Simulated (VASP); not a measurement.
# Ti2AlC (P6_3/mmc) in VASP: further runs, part 2 of 2

VASP 6.6.1.

## Step 3: Single point, r2SCAN

Input file POSCAR:

```
Ti2AlC
1.0
    3.0547420302      0.0000000000      0.0000000000
   -1.5273710151      2.6454842002      0.0000000000
    0.0000000000      0.0000000000     13.7182337305
Ti Al C
4 2 2
Direct
    0.3333333333      0.6666666667      0.0834562205
    0.6666666667      0.3333333333      0.5834562205
    0.6666666667      0.3333333333      0.9165437795
    0.3333333333      0.6666666667      0.4165437795
    0.3333333333      0.6666666667      0.7500000000
    0.6666666667      0.3333333333      0.2500000000
    0.0000000000      0.0000000000      0.0000000000
    0.0000000000      0.0000000000      0.5000000000
```

Input file INCAR.step1:

```
SYSTEM = Ti2AlC
PREC = Accurate
ENCUT = 520
ISMEAR = 0
SIGMA = 0.1
LREAL = .False.
LASPH = .True.
NELM = 100
NBANDS = 41
GGA = PE
ALGO = Normal
EDIFF = 1E-4
LWAVE = .True.
LCHARG = .False.
```

Input file INCAR.step2:

```
SYSTEM = Ti2AlC
PREC = Accurate
ENCUT = 520
EDIFF = 1E-7
ISMEAR = 0
SIGMA = 0.1
LREAL = .False.
LASPH = .True.
NELM = 100
ALGO = Normal
ISIF = 2
LWAVE = .False.
LCHARG = .False.
METAGGA = R2SCAN
LMIXTAU = .True.
NBANDS = 41
ISTART = 1
```

Input file KPOINTS:

```
regular mesh
0
Gamma
  12 12 4
  0 0 0
```

Potentials or basis: VASP PAW PBE potentials, release 64 (Ti_sv, Al, C).

Launch:

```sh
$ cat potpaw_PBE.64/Ti_sv/POTCAR potpaw_PBE.64/Al/POTCAR potpaw_PBE.64/C/POTCAR > POTCAR
$ cp INCAR.step1 INCAR
$ mpirun -np 1 vasp_std > vasp.out
$ cp INCAR.step2 INCAR
$ mpirun -np 1 vasp_std > vasp.out
```

OUTCAR:

```text
SYSTEM = Ti2AlC
   PREC = Accurate
   ENCUT = 520
   EDIFF = 1E-7
   ISMEAR = 0
   LREAL = .False.
   LASPH = .True.
   NELM = 100
   ISIF = 2
   METAGGA = R2SCAN
   ISTART = 1

 ion  position               nearest neighbor table
   1  0.333  0.667  0.083-   7 2.10   7 2.10   7 2.10   6 2.89   6 2.89   6 2.89   3 2.89   3 2.89
                             3 2.89
   2  0.667  0.333  0.583-   8 2.10   8 2.10   8 2.10   5 2.89   5 2.89   5 2.89   4 2.89   4 2.89
                             4 2.89
   3  0.667  0.333  0.917-   7 2.10   7 2.10   7 2.10   5 2.89   5 2.89   5 2.89   1 2.89   1 2.89
                             1 2.89
   4  0.333  0.667  0.417-   8 2.10   8 2.10   8 2.10   6 2.89   6 2.89   6 2.89   2 2.89   2 2.89
                             2 2.89
   5  0.333  0.667  0.750-   2 2.89   3 2.89   2 2.89   3 2.89   2 2.89   3 2.89
   6  0.667  0.333  0.250-   1 2.89   4 2.89   1 2.89   4 2.89   1 2.89   4 2.89
   7  0.000  0.000  0.000-   1 2.10   3 2.10   3 2.10   1 2.10   3 2.10   1 2.10
   8  0.000  0.000  0.500-   2 2.10   4 2.10   2 2.10   4 2.10   2 2.10   4 2.10

  LATTYP: Found a hexagonal cell.
 ALAT       =     3.0547420302
 C/A-ratio  =     4.4907994177

  Lattice vectors:

 A1 = (   3.0547420302,   0.0000000000,   0.0000000000)
 A2 = (  -1.5273710151,   2.6454842002,   0.0000000000)
 A3 = (   0.0000000000,   0.0000000000,  13.7182337305)

Analysis of symmetry for initial positions (statically):
=====================================================================
 Subroutine PRICEL returns:
 Original cell was already a primitive cell.

 Routine SETGRP: Setting up the symmetry group for a
 hexagonal supercell.

 Subroutine GETGRP returns: Found 24 space group operations
 (whereof 12 operations were pure point group operations)
 out of a pool of 24 trial point group operations.

The static configuration has the point symmetry D_3d.
 The point group associated with its full space group is D_6h.

Analysis of symmetry for dynamics (positions and initial velocities):
=====================================================================
[... 146 lines left out ...]
  Thomas-Fermi vector in A             =   2.476435
   LORBIT       =      0    0 simple, 1 ext, 2 COOP (PROOUT), +10 PAW based schemes
   METAGGA = R2SCAN    functional components
   LHFCALC =     F    Hartree Fock is set to
   AEXX    =    0.0000 exact exchange contribution
   IVDW    =     0    specifies the selected vdW correction
   LEPSILON=     F    determine dielectric tensor
   LRPA    =     F    only Hartree local field effects (RPA)
 non-spin polarized calculation
 Gauss-broadening in eV      SIGMA  =   0.10
  energy-cutoff  :      520.00
  volume of cell :      110.86
 maximum number of plane-waves:      3010
 NGX is ok and might be reduce to    24
   NGX = 11   NGY = 11   NGZ = 51

 number of electron      61.9999992 magnetization

 Free energy of the ion-electron system (eV)
  ---------------------------------------------------
  ext. energy  EPLUGINS =         0.00000000
  ---------------------------------------------------
  free energy    TOTEN  =       -91.51881609 eV

  energy without entropy =      -91.50497530  energy(sigma->0) =      -91.51189570

 E-fermi :   8.1191     XC(G=0): -12.2449

 val. band max:        8.1160012283   @ k =   0.2500   0.2500   0.0000
 cond. band min:       8.1264445447   @ k =   0.2500   0.0833   0.0000
 fundamental gap:      0.0104433164
 Fermi energy:         8.1191198876

 k-point     1 :       0.0000    0.0000    0.0000
  band No.  band energies     occupation
      1     -50.8409      2.00000
      2     -50.8409      2.00000
      3     -50.7656      2.00000
      4     -50.7656      2.00000
      5     -26.3367      2.00000
      6     -26.3342      2.00000
[... 1045 lines left out ...]
     40      11.1076      0.00000
     41      11.2215      0.00000

 [... further k-points ...]
[... 5 lines left out ...]
  --------------------------------------------------------------------------------------
  -------------------------------------------------------------------------------------
  Total        0.3578990      0.3578990      0.2754271     -0.0000000      0.0000000     -0.0000000
  in kB        5.1724124      5.1724124      3.9805153     -0.0000000      0.0000000     -0.0000000
  external PRESSURE =       4.7751134 kB  Pullay stress =       0.0000000 kB

 VOLUME and BASIS-vectors are now :
 -----------------------------------------------------------------------------
  energy-cutoff  :      520.00
  volume of cell :      110.86
      direct lattice vectors                 reciprocal lattice vectors
     3.054742030  0.000000000  0.000000000     0.327359885  0.189001318  0.000000000
    -1.527371015  2.645484200  0.000000000     0.000000000  0.378002636  0.000000000
     0.000000000  0.000000000 13.718233730     0.000000000  0.000000000  0.072895682

 POSITION                                       TOTAL-FORCE (eV/Angst)
 -----------------------------------------------------------------------------------
     -0.00000      1.76366      1.14487         0.000000     -0.000000      0.097300
      1.52737      0.88183      8.00399         0.000000      0.000000      0.097300
      1.52737      0.88183     12.57336        -0.000000      0.000000     -0.097300
     -0.00000      1.76366      5.71424         0.000000     -0.000000     -0.097300
     -0.00000      1.76366     10.28868        -0.000000     -0.000000      0.000000
      1.52737      0.88183      3.42956         0.000000      0.000000      0.000000
      0.00000      0.00000      0.00000         0.000000     -0.000000      0.000000
      0.00000      0.00000      6.85912         0.000000     -0.000000      0.000000
 -----------------------------------------------------------------------------------
    total drift:                               -0.000000      0.000000     -0.000000

  FREE ENERGIE OF THE ION-ELECTRON SYSTEM (eV)
  ---------------------------------------------------
  free  energy   TOTEN  =       -91.5188160926 eV

  energy  without entropy=      -91.5049753015  energy(sigma->0) =      -91.51189570
```

OUTCAR.step1:

```text
SYSTEM = Ti2AlC
   PREC = Accurate
   ENCUT = 520
   ISMEAR = 0
   LREAL = .False.
   LASPH = .True.
[... 1308 lines left out ...]
      1.52737      0.88183      3.42956         0.000000      0.000000     -0.000000
      0.00000      0.00000      0.00000         0.000000      0.000000     -0.000000
      0.00000      0.00000      6.85912         0.000000      0.000000     -0.000000
 -----------------------------------------------------------------------------------
    total drift:                               -0.000000      0.000000     -0.000000

  FREE ENERGIE OF THE ION-ELECTRON SYSTEM (eV)
  ---------------------------------------------------
  free  energy   TOTEN  =       -62.9672072906 eV

  energy  without entropy=      -62.9544067150  energy(sigma->0) =      -62.96080700
```

Run time: 12 min. Hardware: 1 thread of Intel Xeon 6975P-C (Granite Rapids), shared host; peak memory 0.39 GiB.

What came out:

| Property | Result |
| --- | --- |
| Free energy | -91.5188 eV |
| Pressure | 0.5 GPa |
| Largest force | 0.097 eV/Å |
| Band gap on the k mesh | zero (bands 31 and 32 overlap by 2.03 eV) |

Forces on the atoms (eV/Å):
```
Ti   0.000  0.000  0.097
Ti   0.000  0.000  0.097
Ti   0.000  0.000 -0.097
Ti   0.000  0.000 -0.097
Al   0.000  0.000  0.000
Al   0.000  0.000  0.000
C    0.000  0.000  0.000
C    0.000  0.000  0.000
```

Levels at points of the mesh, in eV from the Fermi level:
| k point | band 28 | band 29 | band 30 | band 31 | band 32 | band 33 | band 34 | band 35 | band 36 | band 37 |
| --- | --- | --- | --- | --- | --- | --- | --- | --- | --- | --- |
| (0.00, 0.00, 0.00) | -1.55 | 0.46 | 0.82 | 1.06 | 1.06 | 1.08 | 1.08 | 1.87 | 1.87 | 1.92 |
| (0.50, 0.00, 0.00) | -2.37 | -1.32 | -1.27 | -0.89 | -0.87 | 1.72 | 2.23 | 2.30 | 2.53 | 3.07 |
| (0.00, 0.00, 0.50) | -2.06 | 0.67 | 0.67 | 1.07 | 1.07 | 1.07 | 1.07 | 1.89 | 1.89 | 1.89 |
| (0.50, 0.00, 0.50) | -2.59 | -1.29 | -1.29 | -0.88 | -0.88 | 1.98 | 1.98 | 2.40 | 2.40 | 3.13 |

Caveat: the PAW data sets were made with another functional, which shifts forces and pressure a little.

## Step 4: Single point, r2SCAN

POSCAR is that of step 3.

Input file INCAR.step1:

```
PREC = Accurate
ENCUT = 520
ISMEAR = 0
SIGMA = 0.1
LREAL = F
LASPH = T
NELM = 100
NBANDS = 41
GGA = PE
ALGO = Normal
EDIFF = 1E-4
LWAVE = T
LCHARG = F
```

Input file INCAR.step2:

```
PREC = Accurate
ENCUT = 520
EDIFF = 1E-7
ISMEAR = 0
SIGMA = 0.1
LREAL = F
LASPH = T
NELM = 100
ALGO = Normal
ISIF = 2
LWAVE = F
LCHARG = F
METAGGA = R2SCAN
LMIXTAU = T
NBANDS = 41
ISTART = 1
```

Input file KPOINTS:

```
regular mesh
0
Gamma
  12 12 4
```

Potentials or basis: VASP PAW PBE potentials, release 64 (Ti_sv, Al, C).

Launch:

```sh
$ cat potpaw_PBE.64/Ti_sv/POTCAR potpaw_PBE.64/Al/POTCAR potpaw_PBE.64/C/POTCAR > POTCAR
$ cp INCAR.step1 INCAR
$ mpirun -np 1 vasp_std > vasp.out
$ cp INCAR.step2 INCAR
$ mpirun -np 1 vasp_std > vasp.out
```

OUTCAR:

```text
PREC = Accurate
   ENCUT = 520
   EDIFF = 1E-7
   ISMEAR = 0
   LREAL = F
   LASPH = T
   NELM = 100
   ISIF = 2
   METAGGA = R2SCAN
   ISTART = 1

 ion  position               nearest neighbor table
   1  0.333  0.667  0.083-   7 2.10   7 2.10   7 2.10   6 2.89   6 2.89   6 2.89   3 2.89   3 2.89
                             3 2.89
   2  0.667  0.333  0.583-   8 2.10   8 2.10   8 2.10   5 2.89   5 2.89   5 2.89   4 2.89   4 2.89
                             4 2.89
   3  0.667  0.333  0.917-   7 2.10   7 2.10   7 2.10   5 2.89   5 2.89   5 2.89   1 2.89   1 2.89
                             1 2.89
   4  0.333  0.667  0.417-   8 2.10   8 2.10   8 2.10   6 2.89   6 2.89   6 2.89   2 2.89   2 2.89
                             2 2.89
   5  0.333  0.667  0.750-   2 2.89   3 2.89   2 2.89   3 2.89   2 2.89   3 2.89
   6  0.667  0.333  0.250-   1 2.89   4 2.89   1 2.89   4 2.89   1 2.89   4 2.89
   7  0.000  0.000  0.000-   1 2.10   3 2.10   3 2.10   1 2.10   3 2.10   1 2.10
   8  0.000  0.000  0.500-   2 2.10   4 2.10   2 2.10   4 2.10   2 2.10   4 2.10

  LATTYP: Found a hexagonal cell.
 ALAT       =     3.0547420302
 C/A-ratio  =     4.4907994177

  Lattice vectors:

 A1 = (   3.0547420302,   0.0000000000,   0.0000000000)
 A2 = (  -1.5273710151,   2.6454842002,   0.0000000000)
 A3 = (   0.0000000000,   0.0000000000,  13.7182337305)

Analysis of symmetry for initial positions (statically):
=====================================================================
 Subroutine PRICEL returns:
 Original cell was already a primitive cell.

 Routine SETGRP: Setting up the symmetry group for a
 hexagonal supercell.

 Subroutine GETGRP returns: Found 24 space group operations
 (whereof 12 operations were pure point group operations)
 out of a pool of 24 trial point group operations.

The static configuration has the point symmetry D_3d.
 The point group associated with its full space group is D_6h.

Analysis of symmetry for dynamics (positions and initial velocities):
=====================================================================
 Subroutine PRICEL returns:
 Original cell was already a primitive cell.

 Routine SETGRP: Setting up the symmetry group for a
 hexagonal supercell.

 Subroutine GETGRP returns: Found 24 space group operations
 (whereof 12 operations were pure point group operations)
 out of a pool of 24 trial point group operations.

The dynamic configuration has the point symmetry D_3d.
 The point group associated with its full space group is D_6h.

 Subroutine INISYM returns: Found 24 space group operations
 (whereof 12 operations are pure point group operations),
 and found     1 'primitive' translations

----------------------------------------------------------------------------------------

                                     Primitive cell

  volume of cell :     110.8608

  direct lattice vectors                    reciprocal lattice vectors
     3.054742030  0.000000000  0.000000000     0.327359885  0.189001318  0.000000000
    -1.527371015  2.645484200  0.000000000     0.000000000  0.378002636  0.000000000
     0.000000000  0.000000000 13.718233730     0.000000000  0.000000000  0.072895682

  length of vectors
     3.054742030  3.054742030 13.718233730     0.378002636  0.378002636  0.072895682

  position of ions in fractional coordinates (direct lattice)
[... 49 lines left out ...]
  0.083333  0.000000  0.000000      6.000000
  0.166667  0.000000  0.000000      6.000000
  0.250000  0.000000  0.000000      6.000000
  0.333333  0.000000  0.000000      6.000000
  0.416667  0.000000  0.000000      6.000000
[... 16 lines left out ...]
  0.250000  0.000000  0.250000     12.000000
  0.333333  0.000000  0.250000     12.000000
 [... further k-points ...]
   k-points           NKPTS =     57   k-points in BZ     NKDIM =     57   number of bands    NBANDS=     41
   number of dos      NEDOS =    301   number of ions     NIONS =      8
   total plane-waves  NPLWV =  62208
   dimension x,y,z NGX =    24 NGY =   24 NGZ =  108
   dimension x,y,z NGXF=    48 NGYF=   48 NGZF=  216
   ions per type =               4   2   2
   NGX,Y,Z   is equivalent  to a cutoff of  13.06, 13.06, 13.09 a.u.
   NGXF,Y,Z  is equivalent  to a cutoff of  26.12, 26.12, 26.18 a.u.
 SYSTEM =  unknown system
   PREC   = accura    normal or accurate (medium, high low for compatibility)
   ISTART =      1    job   : 0-new  1-cont  2-samecut
   ICHARG =      0    charge: 1-file 2-atom 10-const
   ISPIN  =      1    spin polarized calculation?
   LNONCOLLINEAR =      F non collinear calculations
   LSORBIT =      F    spin-orbit coupling
   LASPH  =      T    aspherical Exc in radial PAW
   ENCUT  =  520.0 eV  38.22 Ry    6.18 a.u.   5.68  5.68 25.51*2*pi/ulx,y,z
   NELM   =    100;   NELMIN=  2; NELMDL=  0     # of ELM steps
   EDIFF  = 0.1E-06   stopping-criterion for ELM
   LREAL  =      F    real-space projection
   EDIFFG = 0.1E-05   stopping-criterion for IOM
   NSW    =      0    number of steps for IOM
   IBRION =     -1    ionic relax: 0-MD 1-quasi-New 2-CG
   NFREE  =      0    steps in history (QN), initial steepest desc. (CG)
   ISIF   =      2    stress and relaxation
   ISYM   =      2    0-nonsym 1-usesym 2-fastsym
   POTIM  = 0.5000    time-step for ionic-motion
   TEBEG  =    0.0;   TEEND  =   0.0 temperature during run
   PSTRESS=    0.0 pullay stress
   NELECT =      62.0000    total number of electrons
   NUPDOWN=      -1.0000    fix difference up-down
   EMIN   =  10.00;   EMAX   =-10.00  energy-range for DOS
   EFERMI =   0.00;   METHOD = LEGACY
   ISMEAR =     0;   SIGMA  =   0.10  broadening in eV -4-tet -1-fermi 0-gaus
   EFERMI_NEDOS =   21; number of points for ismear=-14 and -15
   IALGO  =     38    algorithm
   IMIX   =      4    mixing-type and parameters
     AMIX     =   0.40;   BMIX     =  1.00
     AMIX_MAG =   1.60;   BMIX_MAG =  1.00
  volume/ion in A,a.u.               =      13.86        93.52
  Fermi-wavevector in a.u.,A,eV,Ry     =   1.348795  2.548854 24.752387  1.819249
  Thomas-Fermi vector in A             =   2.476435
   LORBIT       =      0    0 simple, 1 ext, 2 COOP (PROOUT), +10 PAW based schemes
   METAGGA = R2SCAN    functional components
   LHFCALC =     F    Hartree Fock is set to
   AEXX    =    0.0000 exact exchange contribution
   IVDW    =     0    specifies the selected vdW correction
   LEPSILON=     F    determine dielectric tensor
   LRPA    =     F    only Hartree local field effects (RPA)
 non-spin polarized calculation
 Gauss-broadening in eV      SIGMA  =   0.10
  energy-cutoff  :      520.00
  volume of cell :      110.86
 maximum number of plane-waves:      3010
 NGX is ok and might be reduce to    24
   NGX = 11   NGY = 11   NGZ = 51

 number of electron      61.9999992 magnetization

 Free energy of the ion-electron system (eV)
  ---------------------------------------------------
  ext. energy  EPLUGINS =         0.00000000
  ---------------------------------------------------
  free energy    TOTEN  =       -91.51881609 eV

  energy without entropy =      -91.50497530  energy(sigma->0) =      -91.51189570

 E-fermi :   8.1191     XC(G=0): -12.2449

 val. band max:        8.1160012283   @ k =   0.2500   0.2500   0.0000
 cond. band min:       8.1264445447   @ k =   0.2500   0.0833   0.0000
 fundamental gap:      0.0104433164
 Fermi energy:         8.1191198876

 k-point     1 :       0.0000    0.0000    0.0000
  band No.  band energies     occupation
      1     -50.8409      2.00000
      2     -50.8409      2.00000
      3     -50.7656      2.00000
      4     -50.7656      2.00000
      5     -26.3367      2.00000
      6     -26.3342      2.00000
[... 1045 lines left out ...]
     40      11.1076      0.00000
     41      11.2215      0.00000

 [... further k-points ...]
[... 5 lines left out ...]
  --------------------------------------------------------------------------------------
  -------------------------------------------------------------------------------------
  Total        0.3578990      0.3578990      0.2754271     -0.0000000      0.0000000     -0.0000000
  in kB        5.1724124      5.1724124      3.9805153     -0.0000000      0.0000000     -0.0000000
  external PRESSURE =       4.7751134 kB  Pullay stress =       0.0000000 kB

 VOLUME and BASIS-vectors are now :
 -----------------------------------------------------------------------------
  energy-cutoff  :      520.00
  volume of cell :      110.86
      direct lattice vectors                 reciprocal lattice vectors
     3.054742030  0.000000000  0.000000000     0.327359885  0.189001318  0.000000000
    -1.527371015  2.645484200  0.000000000     0.000000000  0.378002636  0.000000000
     0.000000000  0.000000000 13.718233730     0.000000000  0.000000000  0.072895682

 POSITION                                       TOTAL-FORCE (eV/Angst)
 -----------------------------------------------------------------------------------
     -0.00000      1.76366      1.14487         0.000000     -0.000000      0.097300
      1.52737      0.88183      8.00399         0.000000      0.000000      0.097300
      1.52737      0.88183     12.57336        -0.000000      0.000000     -0.097300
     -0.00000      1.76366      5.71424         0.000000     -0.000000     -0.097300
     -0.00000      1.76366     10.28868        -0.000000     -0.000000      0.000000
      1.52737      0.88183      3.42956         0.000000      0.000000      0.000000
      0.00000      0.00000      0.00000         0.000000     -0.000000      0.000000
      0.00000      0.00000      6.85912         0.000000     -0.000000      0.000000
 -----------------------------------------------------------------------------------
    total drift:                               -0.000000      0.000000     -0.000000

  FREE ENERGIE OF THE ION-ELECTRON SYSTEM (eV)
  ---------------------------------------------------
  free  energy   TOTEN  =       -91.5188160926 eV

  energy  without entropy=      -91.5049753015  energy(sigma->0) =      -91.51189570
```

Wall time 12 min (1 thread of Intel Xeon 6975P-C (Granite Rapids), shared host); peak memory 0.39 GiB.

Results:

```yaml
Free_energy: -91.5188 eV
Pressure: 0.5 GPa
Largest_force: 0.097 eV/Å
Band_gap_on_the_k_mesh: zero (bands 31 and 32 overlap by 2.03 eV)
```

Forces on the atoms (eV/Å):
```
Ti   0.000  0.000  0.097
Ti   0.000  0.000  0.097
Ti   0.000  0.000 -0.097
Ti   0.000  0.000 -0.097
Al   0.000  0.000  0.000
Al   0.000  0.000  0.000
C    0.000  0.000  0.000
C    0.000  0.000  0.000
```

Stress tensor (GPa, compression positive):
```
0.52 0.00 0.00
0.00 0.52 0.00
0.00 0.00 0.40
```

Levels at points of the mesh, in eV from the Fermi level:
```
           k point  band 29  band 30  band 31  band 32  band 33  band 34  band 35  band 36
(0.00, 0.00, 0.00)     0.46     0.82     1.06     1.06     1.08     1.08     1.87     1.87
(0.50, 0.00, 0.00)    -1.32    -1.27    -0.89    -0.87     1.72     2.23     2.30     2.53
(0.00, 0.00, 0.50)     0.67     0.67     1.07     1.07     1.07     1.07     1.89     1.89
(0.50, 0.00, 0.50)    -1.29    -1.29    -0.88    -0.88     1.98     1.98     2.40     2.40
```

Caveat: the PAW data sets were made with another functional, which shifts forces and pressure a little.

The gap in the log of VASP goes by the Fermi energy; the results here count the filled bands.